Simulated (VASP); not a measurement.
# TlBiS2: what moves the LDA gap besides the functional

Aim: test what besides the functional moves the gap of TlBiS2. The starting structure is a measured crystal structure from the Crystallography Open Database. The atoms were first relaxed with LDA in that cell, in a run that isn't shown, and the relaxed structure is the one below.

Method: Kohn-Sham DFT with plane waves and PAW; LDA, in VASP 6.6.1.

**1. Set-up**

The structure is trigonal, space group R-3m (No. 166). Conventional cell: a = 4.104 Å, b = 4.104 Å, c = 21.872 Å, α = 90.00°, β = 90.00°, γ = 120.00°. Bi has 6 S at 2.84 Å nearest. Tl has 6 S at 3.15 Å nearest. Nearest to S lie 3 Bi at 2.84 Å and 3 Tl at 3.15 Å. Farther neighbours and most contacts between anions are not listed.

**2. Reference bands**

INCAR

```
SYSTEM = TlBiS2
PREC = Accurate
ENCUT = 350
EDIFF = 1E-06
NELM = 100
ISMEAR = 0
SIGMA = 0.03
LREAL = .FALSE.
ALGO = Normal
GGA = CA
NBANDS = 34
LORBIT = 11
LWAVE = .FALSE.
LCHARG = .FALSE.
KPAR = 8
LASPH = .TRUE.
```

POSCAR

```
TlBiS2
1.0
   -4.1041000000      0.0000000000      0.0000000000
    2.0520500000     -3.5542548597      0.0000000000
    2.0520500000      1.1847516199      7.2906666667
Bi Tl S
1 1 2
Direct
    0.0000000000      0.0000000000      0.0000000000
    0.0000000000      0.5000000000      0.5000000000
    0.4764595997      0.7382297998      0.2146893995
    0.5235404003      0.2617702002      0.7853106005
```

KPOINTS

```
Automatic mesh
0
Gamma
6 6 6
0 0 0
```

KPOINTS_OPT

```
Line mode
10
Line-mode
Reciprocal
  0.00000000   0.00000000   0.00000000 GAMMA
  0.00000000  -0.50000000   0.00000000 L

  0.00000000  -0.50000000   0.00000000 L
 -0.36854275  -0.31572862   0.18427138 B1

 -0.31572862  -0.31572862  -0.18427138 B
  0.00000000   0.00000000  -0.50000000 Z

  0.00000000   0.00000000  -0.50000000 Z
  0.00000000   0.00000000   0.00000000 GAMMA

  0.00000000   0.00000000   0.00000000 GAMMA
 -0.34213569  -0.34213569   0.34213569 X

 -0.34213569  -0.31572862   0.00000000 Q
 -0.50000000   0.00000000   0.00000000 F

 -0.50000000   0.00000000   0.00000000 F
 -0.47359293   0.00000000  -0.18427138 P1

 -0.47359293   0.00000000  -0.18427138 P1
  0.00000000   0.00000000  -0.50000000 Z

  0.00000000  -0.50000000   0.00000000 L
  0.00000000  -0.47359293  -0.34213569 P
```

PAW data sets: Bi_d, Tl_d and S (LDA family, release 64).

Started as:

```sh
$ mpirun -np 8 vasp_std
```

The program printed:

```text
[banner, memory and clock lines left out]
running    8 mpi-ranks, on    1 nodes
 distrk:  each k-point on    1 cores,    8 groups
 distr:  one band on    1 cores,    1 groups

 POSCAR found type information on POSCAR BiTlS
 POSCAR found :  3 types and       4 ions
|                                                                             |
|           W    W    AA    RRRRR   N    N  II  N    N   GGGG   !!!           |
|           W    W   A  A   R    R  NN   N  II  NN   N  G    G  !!!           |
|           W    W  A    A  R    R  N N  N  II  N N  N  G       !!!           |
|           W WW W  AAAAAA  RRRRR   N  N N  II  N  N N  G  GGG   !            |
|           WW  WW  A    A  R   R   N   NN  II  N   NN  G    G                |
|           W    W  A    A  R    R  N    N  II  N    N   GGGG   !!!           |
|                                                                             |
|     For optimal performance we recommend to set                             |
|       NCORE = 2 up to number-of-cores-per-socket                            |
|     NCORE specifies how many cores store one orbital (NPAR=cpu/NCORE).      |
|     This setting can greatly improve the performance of VASP for DFT.       |
|     The default, NCORE=1 might be grossly inefficient on modern             |
|     multi-core architectures or massively parallel machines. Do your        |
|     Unfortunately you need to use the default for GW and RPA                |
|     calculations (for HF NCORE is supported but not extensively tested      |
|     yet).                                                                   |
|                                                                             |

 LDA part: xc-table for (Slater(with rela. corr.)+CA(PZ))
 , standard interpolation
 POSCAR, INCAR and KPOINTS ok, starting setup
 FFT: planning ... GRIDC
 FFT: planning ... GRID_SOFT
 FFT: planning ... GRID
 WAVECAR not read
 entering main loop
       N       E                     dE             d eps       ncg     rms          rms(c)
DAV:   1     0.269967859192E+03    0.26997E+03   -0.15366E+04  2192   0.886E+02
DAV:   2     0.527285896460E+01   -0.26470E+03   -0.25133E+03  2366   0.263E+02
DAV:   3    -0.186630245531E+02   -0.23936E+02   -0.23611E+02  2614   0.854E+01
DAV:   4    -0.193534421898E+02   -0.69042E+00   -0.68924E+00  2636   0.158E+01
DAV:   5    -0.193779173556E+02   -0.24475E-01   -0.24472E-01  3208   0.285E+00    0.691E+00
DAV:   6    -0.184420267235E+02    0.93589E+00   -0.19928E+00  2944   0.637E+00    0.496E+00
DAV:   7    -0.184456768888E+02   -0.36502E-02   -0.37247E-01  2680   0.199E+00    0.261E+00
DAV:   8    -0.184376266454E+02    0.80502E-02   -0.35572E-02  2736   0.109E+00    0.270E-01
DAV:   9    -0.184357199208E+02    0.19067E-02   -0.75058E-03  2744   0.428E-01    0.136E-01
DAV:  10    -0.184358096760E+02   -0.89755E-04   -0.80475E-04  2662   0.107E-01    0.691E-02
DAV:  11    -0.184358293962E+02   -0.19720E-04   -0.10896E-04  2584   0.433E-02    0.542E-02
DAV:  12    -0.184358257907E+02    0.36055E-05   -0.10871E-05  2718   0.158E-02    0.165E-02
DAV:  13    -0.184358255037E+02    0.28702E-06   -0.22678E-06  2368   0.539E-03
   1 F= -.18435826E+02 E0= -.18435825E+02  d E =-.831497E-08
 Start KPOINTS_OPT (optional k-point list driver)
k-point batch [1-32\90]
       N       E                     dE             ncg
DAV:   1     0.159357701665E+04   -0.20813E+05     2192
DAV:   2    -0.689677040595E+04   -0.84903E+04     2388
DAV:   3    -0.768687665172E+04   -0.79011E+03     2668
DAV:   4    -0.771037337397E+04   -0.23497E+02     2544
DAV:   5    -0.771118348525E+04   -0.81011E+00     3176
DAV:   6    -0.771120387605E+04   -0.20391E-01     2686
DAV:   7    -0.771120476880E+04   -0.89274E-03     3376
DAV:   8    -0.771120477358E+04   -0.47857E-05     2016
DAV:   9    -0.771120477382E+04   -0.23156E-06     1944
[...]
k-point batch [65-90\90]
       N       E                     dE             ncg
DAV:   1     0.716117930482E+04   -0.20284E+05     1776
DAV:   2     0.301399734290E+03   -0.68598E+04     1896
DAV:   3    -0.327742039144E+03   -0.62914E+03     2146
DAV:   4    -0.346191471386E+03   -0.18449E+02     2160
DAV:   5    -0.346825645924E+03   -0.63417E+00     2536
DAV:   6    -0.346841388551E+03   -0.15743E-01     2286
DAV:   7    -0.346842015116E+03   -0.62656E-03     2672
DAV:   8    -0.346842019349E+03   -0.42336E-05     1694
DAV:   9    -0.346842019670E+03   -0.32063E-06     1568
```

Elapsed: 23 s, on 8 MPI ranks of Intel Xeon 6975P-C (Granite Rapids), shared host; peak memory 1.9 GiB; 2.7 min of CPU time.

The logs omit lines about the potential files and the build; timing stands in the text.

OUTCAR, selected parts (step 2):

```text
ion  position               nearest neighbor table
   1  0.000  0.000  0.000-   4 2.84   3 2.84   4 2.84   3 2.84   3 2.84   4 2.84
   2  0.000  0.500  0.500-   4 3.15   3 3.15   4 3.15   3 3.15   4 3.15   3 3.15
   3  0.476  0.738  0.215-   1 2.84   1 2.84   1 2.84   2 3.15   2 3.15   2 3.15
   4  0.524  0.262  0.785-   1 2.84   1 2.84   1 2.84   2 3.15   2 3.15   2 3.15

  LATTYP: Found a trigonal (rhomboedric) cell.
 ALAT       =     7.6660528336
 COS(alpha) =     0.8566946987

 Subroutine GETGRP returns: Found 12 space group operations
 (whereof 12 operations were pure point group operations)

The static configuration has the point symmetry D_3d.

 Found     32 irreducible k-points:

   k-points           NKPTS =     32   k-points in BZ     NKDIM =     32   number of bands    NBANDS=     34

   dimension x,y,z NGX =    28 NGY =   28 NGZ =   48
   dimension x,y,z NGXF=    56 NGYF=   56 NGZF=   96

   ENCUT  =  350.0 eV  25.72 Ry    5.07 a.u.   6.26  6.26 11.69*2*pi/ulx,y,z

   NELECT =      40.0000    total number of electrons

 k-points in reciprocal lattice and weights: Automatic mesh
   0.00000000  0.00000000  0.00000000       0.005
   0.16666667  0.00000000 -0.00000000       0.028
   0.33333333  0.00000000 -0.00000000       0.028
   0.50000000  0.00000000  0.00000000       0.014
   0.00000000  0.16666667  0.00000000       0.028
   0.16666667  0.16666667 -0.00000000       0.056
   0.33333333  0.16666667 -0.00000000       0.056
   0.00000000  0.33333333  0.00000000       0.028
   0.16666667  0.33333333  0.00000000       0.056
[...]
0.16666667  0.16666667  0.33333333       0.028
   0.00000000  0.00000000  0.50000000       0.005

 average (electrostatic) potential at core
       1-106.0398       2 -83.7288       3 -86.4357       4 -86.4357

 E-fermi :   5.3137

 k-point     1 :       0.0000    0.0000    0.0000
  band No.  band energies     occupation
    ...
     16       2.9683      2.00000
     17       2.9683      2.00000
     18       3.5650      2.00000
     19       3.5650      2.00000
     20       5.2195      1.99999
     21       5.4078      0.00001
     22       6.9954      0.00000
     23       6.9954      0.00000
     24      10.5860      0.00000
     25      11.3699      0.00000
    ...

 k-point     2 :       0.1667    0.0000   -0.0000
  band No.  band energies     occupation
    ...
     16       2.5564      2.00000
     17       2.9579      2.00000
     18       3.4834      2.00000
     19       3.4851      2.00000
     20       4.1331      2.00000
     21       6.7788      0.00000
     22       7.6420      0.00000
     23       8.0809      0.00000
     24       9.3992      0.00000
     25       9.5933      0.00000
    ...

 k-point     3 :       0.3333    0.0000   -0.0000
  band No.  band energies     occupation
    ...
     16       1.8658      2.00000
     17       2.3631      2.00000
     18       3.3748      2.00000
     19       3.5126      2.00000
     20       4.3606      2.00000
     21       6.7052      0.00000
     22       7.4432      0.00000
     23       7.8126      0.00000
     24       9.3754      0.00000
     25       9.8934      0.00000
    ...

  Total       -1.7360456     -1.7360456     -1.9250287      0.0000000     -0.0000000      0.0000000
  in kB      -26.1539911    -26.1539911    -29.0010719      0.0000000     -0.0000000      0.0000000
  external PRESSURE =     -27.1030180 kB  Pullay stress =       0.0000000 kB

  energy-cutoff  :      350.00
  volume of cell :      106.35
      direct lattice vectors                 reciprocal lattice vectors
    -4.104100000  0.000000000  0.000000000    -0.243658780 -0.140676462  0.091441112
     2.052050000 -3.554254860  0.000000000     0.000000000 -0.281352925  0.045720556
     2.052050000  1.184751620  7.290666667     0.000000000  0.000000000  0.137161668

 POSITION                                       TOTAL-FORCE (eV/Angst)
 -----------------------------------------------------------------------------------
      0.00000      0.00000      0.00000         0.000000     -0.000000      0.000000
      2.05205     -1.18475      3.64533         0.000000      0.000000      0.000000
     -0.00000     -2.36950      1.56523        -0.000000     -0.000000     -0.000265
      0.00000     -0.00000      5.72544         0.000000      0.000000      0.000265
 -----------------------------------------------------------------------------------
    total drift:                                0.000000      0.000000      0.000000

  FREE ENERGIE OF THE ION-ELECTRON SYSTEM (eV)
  ---------------------------------------------------
  free  energy   TOTEN  =       -18.4358255037 eV

  energy  without entropy=      -18.4358254954  energy(sigma->0) =      -18.43582550

 total charge
# of ion       s       p       d       tot
------------------------------------------
    1        1.639   1.005   9.972  12.617
    2        1.274   0.207   9.656  11.137
    3        1.358   2.299   0.000   3.657
    4        1.358   2.299   0.000   3.657
--------------------------------------------------
tot          5.630   5.810  19.628  31.068

[... 3 further parts left out ...]
```

Spin-orbit coupling is off here; with elements this heavy it can split and shift levels by tenths of an eV, and by up to about 1 eV where a band edge is a 6p state. At this level the cell is under a tension of 2.7 GPa, so at these settings it is away from equilibrium.

The reference gap is 0.188 eV.

**3. Bands with cell and atoms relaxed by LDA**

Against step 2 the input has another starting structure. The cell comes from a relaxation at this level, not shown (100.86 Å³).

INCAR is that of step 2.

POSCAR

```
TlBiS2
1.0
   -4.0577462036      0.0000000000      0.0000000000
    2.0288731018     -3.5141112945      0.0000000000
    2.0288731018      1.1713704315      7.0734814517
Bi Tl S
1 1 2
Direct
    0.0000000000      0.0000000000      0.0000000000
    0.0000000000      0.5000000000      0.5000000000
    0.4804345657      0.7402172828      0.2206518485
    0.5195654343      0.2597827172      0.7793481515
```

KPOINTS is that of step 2.

KPOINTS_OPT

```
Line mode
10
Line-mode
Reciprocal
  0.00000000   0.00000000   0.00000000 GAMMA
  0.00000000  -0.50000000   0.00000000 L

  0.00000000  -0.50000000   0.00000000 L
 -0.36989793  -0.31505103   0.18494897 B1

 -0.31505103  -0.31505103  -0.18494897 B
  0.00000000   0.00000000  -0.50000000 Z

  0.00000000   0.00000000  -0.50000000 Z
  0.00000000   0.00000000   0.00000000 GAMMA

  0.00000000   0.00000000   0.00000000 GAMMA
 -0.34247448  -0.34247448   0.34247448 X

 -0.34247448  -0.31505103   0.00000000 Q
 -0.50000000   0.00000000   0.00000000 F

 -0.50000000   0.00000000   0.00000000 F
 -0.47257655   0.00000000  -0.18494897 P1

 -0.47257655   0.00000000  -0.18494897 P1
  0.00000000   0.00000000  -0.50000000 Z

  0.00000000  -0.50000000   0.00000000 L
  0.00000000  -0.47257655  -0.34247448 P
```

Started as:

```sh
$ mpirun -np 8 vasp_std
```

The program printed:

```text
[banner, memory and clock lines left out]
running    8 mpi-ranks, on    1 nodes
[...]
[... a notice as in an earlier step ...]

 LDA part: xc-table for (Slater(with rela. corr.)+CA(PZ))
 , standard interpolation
 POSCAR, INCAR and KPOINTS ok, starting setup
[...]
entering main loop
       N       E                     dE             d eps       ncg     rms          rms(c)
DAV:   1     0.276807712684E+03    0.27681E+03   -0.15257E+04  2176   0.901E+02
DAV:   2     0.544480524572E+01   -0.27136E+03   -0.25745E+03  2366   0.267E+02
DAV:   3    -0.186465132728E+02   -0.24091E+02   -0.23764E+02  2582   0.861E+01
DAV:   4    -0.193332707354E+02   -0.68676E+00   -0.68555E+00  2598   0.158E+01
[...]
DAV:  11    -0.184777799691E+02   -0.17010E-04   -0.86910E-05  2718   0.375E-02    0.446E-02
DAV:  12    -0.184777757225E+02    0.42466E-05   -0.11785E-05  2620   0.161E-02    0.149E-02
DAV:  13    -0.184777756275E+02    0.94999E-07   -0.20126E-06  2264   0.485E-03
   1 F= -.18477776E+02 E0= -.18477761E+02  d E =-.291209E-04
 Start KPOINTS_OPT (optional k-point list driver)
k-point batch [1-32\90]
       N       E                     dE             ncg
DAV:   1     0.241274587302E+04   -0.20066E+05     2192
DAV:   2    -0.621003785689E+04   -0.86228E+04     2350
DAV:   3    -0.701963546937E+04   -0.80960E+03     2636
DAV:   4    -0.704372207580E+04   -0.24087E+02     2560
DAV:   5    -0.704451408428E+04   -0.79201E+00     3144
DAV:   6    -0.704453106988E+04   -0.16986E-01     2784
DAV:   7    -0.704453168355E+04   -0.61367E-03     3312
DAV:   8    -0.704453168813E+04   -0.45779E-05     2048
DAV:   9    -0.704453168842E+04   -0.29734E-06     1852
[...]
k-point batch [65-90\90]
       N       E                     dE             ncg
DAV:   1     0.790457827895E+04   -0.19903E+05     1768
DAV:   2     0.989025154125E+03   -0.69156E+04     1886
DAV:   3     0.351726429472E+03   -0.63730E+03     2170
DAV:   4     0.332963327795E+03   -0.18763E+02     2120
DAV:   5     0.332318051233E+03   -0.64528E+00     2566
DAV:   6     0.332304253380E+03   -0.13798E-01     2284
DAV:   7     0.332303701787E+03   -0.55159E-03     2656
DAV:   8     0.332303694120E+03   -0.76675E-05     1644
DAV:   9     0.332303693850E+03   -0.26976E-06     1504
```

Elapsed: 22 s, on 8 MPI ranks; peak memory 1.9 GiB; 2.7 min of CPU time.

OUTCAR, selected parts (step 3):

```text
  Total       -0.2112987     -0.2112987     -0.2180850      0.0000000      0.0000000      0.0000000
  in kB       -3.3564010     -3.3564010     -3.4641977      0.0000000      0.0000000      0.0000000
  external PRESSURE =      -3.3923333 kB  Pullay stress =       0.0000000 kB

 POSITION                                       TOTAL-FORCE (eV/Angst)
 -----------------------------------------------------------------------------------
      0.00000      0.00000      0.00000         0.000000     -0.000000      0.000000
      2.02887     -1.17137      3.53674         0.000000      0.000000      0.000000
     -0.00000     -2.34274      1.56078         0.000000      0.000000     -0.001905
      0.00000     -0.00000      5.51270        -0.000000     -0.000000      0.001905
 -----------------------------------------------------------------------------------
    total drift:                               -0.000000     -0.000000      0.000000

  FREE ENERGIE OF THE ION-ELECTRON SYSTEM (eV)
  ---------------------------------------------------
  free  energy   TOTEN  =       -18.4777756275 eV

  energy  without entropy=      -18.4777465066  energy(sigma->0) =      -18.47776107

[... 1 part as in an earlier step ...]

[... 2 further parts left out ...]
[key lines of the parts left out:]
E-fermi :   5.9833
```

With cell and atoms relaxed by LDA the gap is 0.078 eV, -0.110 eV from the reference.

**4. Bands with no band path**

Against step 2 the input has no band path (also changed: NBANDS).

Changes to INCAR since step 3:

```diff
@@ -10,3 +10,3 @@
 GGA = CA
-NBANDS = 34
+NBANDS = 26
 LORBIT = 11
```

POSCAR

```
TlBiS2
1.0
   -4.1041000000      0.0000000000      0.0000000000
    2.0520500000     -3.5542548597      0.0000000000
    2.0520500000      1.1847516199      7.2906666667
Bi Tl S
1 1 2
Direct
    0.0000000000      0.0000000000      0.0000000000
    0.0000000000      0.5000000000      0.5000000000
    0.4764595997      0.7382297998      0.2146893995
    0.5235404003      0.2617702002      0.7853106005
```

KPOINTS is that of step 3.

Started as:

```sh
$ mpirun -np 8 vasp_std
```

The program printed:

```text
[... set-up lines as in an earlier step ...]
 entering main loop
       N       E                     dE             d eps       ncg     rms          rms(c)
DAV:   1     0.266769653373E+03    0.26677E+03   -0.16198E+04  1688   0.114E+03
DAV:   2     0.219195152202E+01   -0.26458E+03   -0.25849E+03  1920   0.316E+02
DAV:   3    -0.187690458152E+02   -0.20961E+02   -0.20711E+02  1994   0.968E+01
DAV:   4    -0.193584047688E+02   -0.58936E+00   -0.58797E+00  1982   0.181E+01
[...]
DAV:  11    -0.184358371428E+02   -0.29762E-04   -0.15660E-04  1940   0.664E-02    0.435E-02
DAV:  12    -0.184358256950E+02    0.11448E-04   -0.35342E-05  2056   0.370E-02    0.113E-02
DAV:  13    -0.184358255009E+02    0.19407E-06   -0.52650E-06  1856   0.101E-02
   1 F= -.18435826E+02 E0= -.18435825E+02  d E =-.829312E-08
```

Elapsed: 8.2 s, on 8 MPI ranks; peak memory 1.6 GiB.

Parts of OUTCAR (step 4):

```text
  Total       -1.7392238     -1.7392238     -1.9293610      0.0000000     -0.0000000      0.0000000
  in kB      -26.2018719    -26.2018719    -29.0663385      0.0000000     -0.0000000      0.0000000
  external PRESSURE =     -27.1566941 kB  Pullay stress =       0.0000000 kB

 POSITION                                       TOTAL-FORCE (eV/Angst)
 -----------------------------------------------------------------------------------
      0.00000      0.00000      0.00000         0.000000     -0.000000      0.000000
      2.05205     -1.18475      3.64533         0.000000      0.000000      0.000000
     -0.00000     -2.36950      1.56523         0.000000     -0.000000     -0.000176
      0.00000     -0.00000      5.72544        -0.000000      0.000000      0.000176
 -----------------------------------------------------------------------------------
    total drift:                                0.000000     -0.000000     -0.000000

  FREE ENERGIE OF THE ION-ELECTRON SYSTEM (eV)
  ---------------------------------------------------
  free  energy   TOTEN  =       -18.4358255009 eV

  energy  without entropy=      -18.4358254926  energy(sigma->0) =      -18.43582550

[... 1 part as in an earlier step ...]

[... 2 further parts left out ...]
[key lines of the parts left out:]
E-fermi :   5.3137
```

With no band path the gap is 0.188 eV, +0.000 eV from the reference, read on the mesh alone.

[end of part 1 of 2]

[Lines on the potential files, build, host, timing and source positions are cut from VASP's logs without a mark.]

[Logs are printed without paths, hosts, clocks, repeated set-up lines and the standing remarks that a program may print on its own settings, such as how far it seeks lower states.]

[Hosts, paths, dates, database ids (printed as entryN), source tags and the programs' standing remarks are cut or masked in the printed files.]
